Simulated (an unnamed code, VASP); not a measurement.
# TaS2 in two plane-wave programs, part 2 of 2

One calculation is typed for both programs; each brings its own data sets and cutoff. How far apart do they land? The cell is taken from a series of VASP runs on this material, whose earlier steps may have relaxed, scaled or displaced it; both programs get it as it stands.

VASP 6.6.1 and the unnamed code.

So far: Starting point; the unnamed code: zone-centre phonons, PBEsol; VASP: zone-centre phonons, PBEsol.

## (3) VASP: zone-centre phonons, PBEsol (continued)

Level of this step: PBEsol; plane waves and PAW (Ta_pv, S) (VASP).

Numbers of over 12 decimals in the logs are rounded to 6 here.

Parts of OUTCAR (step 3):

```text
ion  position               nearest neighbor table
   1  0.000  0.000  0.250-   3 2.46   5 2.46   3 2.46   5 2.46   3 2.46   5 2.46
   2  0.000  0.000  0.750-   4 2.46   6 2.46   4 2.46   6 2.46   4 2.46   6 2.46
   3  0.333  0.667  0.123-   1 2.46   1 2.46   1 2.46
   4  0.667  0.333  0.623-   2 2.46   2 2.46   2 2.46
   5  0.333  0.667  0.377-   1 2.46   1 2.46   1 2.46
   6  0.667  0.333  0.877-   2 2.46   2 2.46   2 2.46

  LATTYP: Found a hexagonal cell.
 ALAT       =     3.2957885858
 C/A-ratio  =     3.7182780677

 Subroutine GETGRP returns: Found 24 space group operations
 (whereof 12 operations were pure point group operations)

The static configuration has the point symmetry D_3d.
 The point group associated with its full space group is D_6h.

 Found     32 irreducible k-points:

   k-points           NKPTS =     32   k-points in BZ     NKDIM =     32   number of bands    NBANDS=     29

   dimension x,y,z NGX =    24 NGY =   24 NGZ =   80
   dimension x,y,z NGXF=    48 NGYF=   48 NGZF=  160

   ENCUT  =  400.0 eV  29.40 Ry    5.42 a.u.   5.37  5.37 19.98*2*pi/ulx,y,z

   NELECT =      46.0000    total number of electrons

 k-points in reciprocal lattice and weights: Automatic mesh
   0.00000000  0.00000000  0.00000000       0.003
   0.09090909  0.00000000  0.00000000       0.017
   0.18181818  0.00000000  0.00000000       0.017
   0.27272727  0.00000000  0.00000000       0.017
   0.36363636  0.00000000  0.00000000       0.017
   0.45454545  0.00000000  0.00000000       0.017
   0.09090909  0.09090909  0.00000000       0.017
   0.18181818  0.09090909  0.00000000       0.033
   0.27272727  0.09090909  0.00000000       0.033
[...]
0.27272727  0.27272727  0.33333333       0.033
   0.36363636  0.27272727  0.33333333       0.033

 average (electrostatic) potential at core
       1 -37.8012       2 -37.8012       3 -86.4719       4 -86.4719       5 -86.4719
       6 -86.4719

  Total       -0.0552293     -0.0552293     -0.0417377      0.0000000      0.0000000      0.0000000
  in kB       -0.7675909     -0.7675909     -0.5800814      0.0000000      0.0000000      0.0000000
  external PRESSURE =      -0.7050877 kB  Pullay stress =       0.0000000 kB

  energy-cutoff  :      400.00
  volume of cell :      115.28
[...]
0.00000      0.00000      9.19099         0.000000     -0.000000     -0.000000
     -0.00000      1.90282      1.50498        -0.000000      0.000000     -0.024945
      1.64789      0.95141      7.63230         0.000000     -0.000000     -0.024945
     -0.00000      1.90282      4.62235        -0.000000      0.000000      0.024945
      1.64789      0.95141     10.74968         0.000000     -0.000000      0.024945
 -----------------------------------------------------------------------------------
    total drift:                               -0.000000     -0.000000      0.000000

 Eigenvectors and eigenvalues of the dynamical matrix
 ----------------------------------------------------

   1 f  =   11.745413 THz    73.798608 2PiTHz  391.784815 cm-1    48.575104 meV
             X         Y         Z           dx          dy          dz
      0.000000  0.000000  3.063665    -0.000000    0.000000    0.000000
      0.000000  0.000000  9.190994     0.000000    0.000000   -0.000000
     -0.000000  1.902824  1.504975     0.000000   -0.000000   -0.500000
      1.647894  0.951412  7.632304    -0.000000   -0.000000   -0.500000
     -0.000000  1.902824  4.622354     0.000000   -0.000000    0.500000
      1.647894  0.951412 10.749683    -0.000000   -0.000000    0.500000

   2 f  =   11.639532 THz    73.133338 2PiTHz  388.253002 cm-1    48.137216 meV
             X         Y         Z           dx          dy          dz
      0.000000  0.000000  3.063665    -0.000000    0.000000    0.000000
      0.000000  0.000000  9.190994     0.000000    0.000000   -0.000000
     -0.000000  1.902824  1.504975     0.000000   -0.000000   -0.500000
      1.647894  0.951412  7.632304    -0.000000   -0.000000    0.500000
     -0.000000  1.902824  4.622354     0.000000   -0.000000    0.500000
      1.647894  0.951412 10.749683     0.000000   -0.000000   -0.500000

   3 f  =   11.294040 THz    70.962547 2PiTHz  376.728629 cm-1    46.708376 meV
             X         Y         Z           dx          dy          dz
      0.000000  0.000000  3.063665    -0.000000    0.000000    0.351141
      0.000000  0.000000  9.190994     0.000000    0.000000   -0.351141
     -0.000000  1.902824  1.504975     0.000000   -0.000000   -0.433993
      1.647894  0.951412  7.632304     0.000000   -0.000000    0.433993
     -0.000000  1.902824  4.622354     0.000000   -0.000000   -0.433993
      1.647894  0.951412 10.749683     0.000000    0.000000    0.433993

   4 f  =   10.560658 THz    66.354570 2PiTHz  352.265627 cm-1    43.675352 meV
             X         Y         Z           dx          dy          dz
      0.000000  0.000000  3.063665     0.000000   -0.000000   -0.361873
      0.000000  0.000000  9.190994    -0.000000   -0.000000   -0.361873
     -0.000000  1.902824  1.504975    -0.000000    0.000000    0.429563
      1.647894  0.951412  7.632304    -0.000000   -0.000000    0.429563
     -0.000000  1.902824  4.622354    -0.000000    0.000000    0.429563
      1.647894  0.951412 10.749683    -0.000000   -0.000000    0.429563

   5 f  =    8.734633 THz    54.881319 2PiTHz  291.356000 cm-1    36.123524 meV
             X         Y         Z           dx          dy          dz
      0.000000  0.000000  3.063665     0.361301   -0.000008    0.000000
      0.000000  0.000000  9.190994     0.361301   -0.000008    0.000000
     -0.000000  1.902824  1.504975    -0.429803    0.000010   -0.000000
      1.647894  0.951412  7.632304    -0.429803    0.000010   -0.000000
     -0.000000  1.902824  4.622354    -0.429803    0.000010   -0.000000
      1.647894  0.951412 10.749683    -0.429803    0.000010    0.000000

   6 f  =    8.734633 THz    54.881319 2PiTHz  291.356000 cm-1    36.123524 meV
             X         Y         Z           dx          dy          dz
      0.000000  0.000000  3.063665     0.000008    0.361301   -0.000000
      0.000000  0.000000  9.190994     0.000008    0.361301    0.000000
     -0.000000  1.902824  1.504975    -0.000010   -0.429803    0.000000
      1.647894  0.951412  7.632304    -0.000010   -0.429803   -0.000000
     -0.000000  1.902824  4.622354    -0.000010   -0.429803    0.000000
      1.647894  0.951412 10.749683    -0.000010   -0.429803   -0.000000

   7 f  =    8.590838 THz    53.977829 2PiTHz  286.559518 cm-1    35.528836 meV
             X         Y         Z           dx          dy          dz
      0.000000  0.000000  3.063665     0.358860   -0.000004    0.000000
      0.000000  0.000000  9.190994    -0.358860    0.000004   -0.000000
     -0.000000  1.902824  1.504975    -0.430824    0.000005    0.000000
      1.647894  0.951412  7.632304     0.430824   -0.000005    0.000000
     -0.000000  1.902824  4.622354    -0.430824    0.000005    0.000000
      1.647894  0.951412 10.749683     0.430824   -0.000005   -0.000000

   8 f  =    8.590838 THz    53.977829 2PiTHz  286.559518 cm-1    35.528836 meV
             X         Y         Z           dx          dy          dz
      0.000000  0.000000  3.063665     0.000004    0.358860    0.000000
      0.000000  0.000000  9.190994    -0.000004   -0.358860    0.000000
     -0.000000  1.902824  1.504975    -0.000005   -0.430824    0.000000
      1.647894  0.951412  7.632304     0.000005    0.430824    0.000000
     -0.000000  1.902824  4.622354    -0.000005   -0.430824    0.000000
      1.647894  0.951412 10.749683     0.000005    0.430824    0.000000

   9 f  =    6.826399 THz    42.891532 2PiTHz  227.704172 cm-1    28.231707 meV
             X         Y         Z           dx          dy          dz
      0.000000  0.000000  3.063665    -0.000000    0.000000   -0.000000
      0.000000  0.000000  9.190994    -0.000000    0.000000   -0.000000
     -0.000000  1.902824  1.504975     0.500000   -0.000008    0.000000
      1.647894  0.951412  7.632304    -0.500000    0.000008    0.000000
     -0.000000  1.902824  4.622354    -0.500000    0.000008    0.000000
      1.647894  0.951412 10.749683     0.500000   -0.000008    0.000000

  10 f  =    6.826399 THz    42.891532 2PiTHz  227.704172 cm-1    28.231707 meV
             X         Y         Z           dx          dy          dz
      0.000000  0.000000  3.063665     0.000000   -0.000000   -0.000000
      0.000000  0.000000  9.190994    -0.000000   -0.000000   -0.000000
     -0.000000  1.902824  1.504975     0.000008    0.500000   -0.000000
      1.647894  0.951412  7.632304    -0.000008   -0.500000   -0.000000
     -0.000000  1.902824  4.622354    -0.000008   -0.500000   -0.000000
      1.647894  0.951412 10.749683     0.000008    0.500000    0.000000

  11 f  =    6.736759 THz    42.328305 2PiTHz  224.714093 cm-1    27.860984 meV
             X         Y         Z           dx          dy          dz
      0.000000  0.000000  3.063665    -0.000000    0.000000    0.000000
      0.000000  0.000000  9.190994    -0.000000   -0.000000    0.000000
     -0.000000  1.902824  1.504975     0.500000   -0.000031    0.000000
      1.647894  0.951412  7.632304     0.500000   -0.000031   -0.000000
     -0.000000  1.902824  4.622354    -0.500000    0.000031   -0.000000
      1.647894  0.951412 10.749683    -0.500000    0.000031   -0.000000

  12 f  =    6.736759 THz    42.328305 2PiTHz  224.714093 cm-1    27.860984 meV
             X         Y         Z           dx          dy          dz
      0.000000  0.000000  3.063665    -0.000000   -0.000000    0.000000
      0.000000  0.000000  9.190994    -0.000000   -0.000000    0.000000
     -0.000000  1.902824  1.504975    -0.000031   -0.500000   -0.000000
      1.647894  0.951412  7.632304    -0.000031   -0.500000    0.000000
     -0.000000  1.902824  4.622354     0.000031    0.500000    0.000000
      1.647894  0.951412 10.749683     0.000031    0.500000    0.000000

  13 f  =    0.826110 THz     5.190602 2PiTHz   27.556064 cm-1     3.416515 meV
             X         Y         Z           dx          dy          dz
      0.000000  0.000000  3.063665     0.000000   -0.000000   -0.613759
      0.000000  0.000000  9.190994    -0.000000    0.000000    0.613759
     -0.000000  1.902824  1.504975     0.000000   -0.000000   -0.248294
      1.647894  0.951412  7.632304    -0.000000    0.000000    0.248294
     -0.000000  1.902824  4.622354     0.000000   -0.000000   -0.248294
      1.647894  0.951412 10.749683    -0.000000    0.000000    0.248294
    [... 43 further lines ...]
     -0.000000  1.902824  4.622354    -0.009115   -0.255316    0.000000
      1.647894  0.951412 10.749683    -0.009115   -0.255316    0.000000

 ELASTIC MODULI CONTR FROM IONIC RELAXATION (kBar)
 Direction    XX          YY          ZZ          XY          YZ          ZX
 --------------------------------------------------------------------------------
 XX        -342.4614   -247.1153   -826.7286     -0.0000     -0.0000      0.0000
 YY        -247.1153   -342.4614   -826.7286      0.0000     -0.0000      0.0000
 ZZ        -826.7286   -826.7286  -2318.5456      0.0000     -0.0000      0.0000
 XY          -0.0000      0.0000      0.0000    -47.6730      0.0000     -0.0000
 YZ          -0.0000      0.0000     -0.0000      0.0000   -763.9502      0.0000
 ZX           0.0000      0.0000      0.0000     -0.0000      0.0000   -620.3208
 --------------------------------------------------------------------------------
```

Energies printed during the response cycles are not total energies of the cell. The PAW data sets were made with PBE, which is usual practice but a small mismatch for other functionals.

## (4) Side by side

Known differences besides the potentials themselves: the data sets hold 50 valence electrons in the unnamed code (default PAW (the set named soft_2) files) and 46 in VASP; the cutoff is 420 eV in the unnamed code and 400 eV in VASP; the unnamed code makes its cores anew for this functional, VASP keeps those of its PBE data sets. Total energies have different zeros and are not compared.

The two programs side by side:

```csv
quantity,unnamed code,VASP,difference
optical mode 1 to 2 (cm⁻¹),19.6,18.2,+1.4
optical mode 3 (cm⁻¹),27.1,27.6,-0.4
optical mode 4 to 5 (cm⁻¹),224.4,224.7,-0.14 %
optical mode 6 to 7 (cm⁻¹),227.1,227.7,-0.27 %
optical mode 8 to 9 (cm⁻¹),286.0,286.6,-0.19 %
optical mode 10 to 11 (cm⁻¹),289.4,291.4,-0.67 %
optical mode 12 (cm⁻¹),350.9,352.3,-0.39 %
optical mode 13 (cm⁻¹),376.0,376.7,-0.20 %
optical mode 14 (cm⁻¹),386.6,388.3,-0.43 %
optical mode 15 (cm⁻¹),391.1,391.8,-0.19 %
```

Modes are paired by rising frequency and degeneracy, not by their patterns, so a pair may still set unlike modes beside each other.

## (5) What came out

| Quantity | Value |
| --- | --- |
| r.m.s. difference of the optical zone-centre modes, each program's sorted by frequency (zone-centre phonons, PBEsol) | 1.1 cm⁻¹ |
| difference in optical mode 10 to 11 (zone-centre phonons, PBEsol) | -0.7 % |

In words: The r.m.s. difference of the optical zone-centre modes, each program's sorted by frequency is 1.1 cm⁻¹ (zone-centre phonons, PBEsol). Among the rows given in per cent, the largest difference of the zone-centre phonons, PBEsol pair is in optical mode 10 to 11, -0.7 %. How closely two codes agree says nothing of how well the functional describes the real material.

Measured cost of the runs behind these results (DFPT phonons, PBEsol, TaS2, 6 atoms, k-mesh 11×11×3), on shared hosts:

| program | cutoff | hardware | wall time |
| --- | --- | --- | --- |
| VASP | 400 eV | 4 MPI ranks of Intel Xeon Platinum 8488C (Sapphire Rapids) | not given |
| unnamed code | 420 eV | 4 threads of Arm Neoverse V1 | 50 s |

[Lines on the potential files, build, host, timing and source positions are cut from VASP's logs without a mark.]

[Logs are printed without paths, hosts, clocks, repeated set-up lines and the standing remarks that a program may print on its own settings, such as how far it seeks lower states.]

[Hosts, paths, dates, database ids (printed as entryN), source tags and the programs' standing remarks are cut or masked in the printed files.]
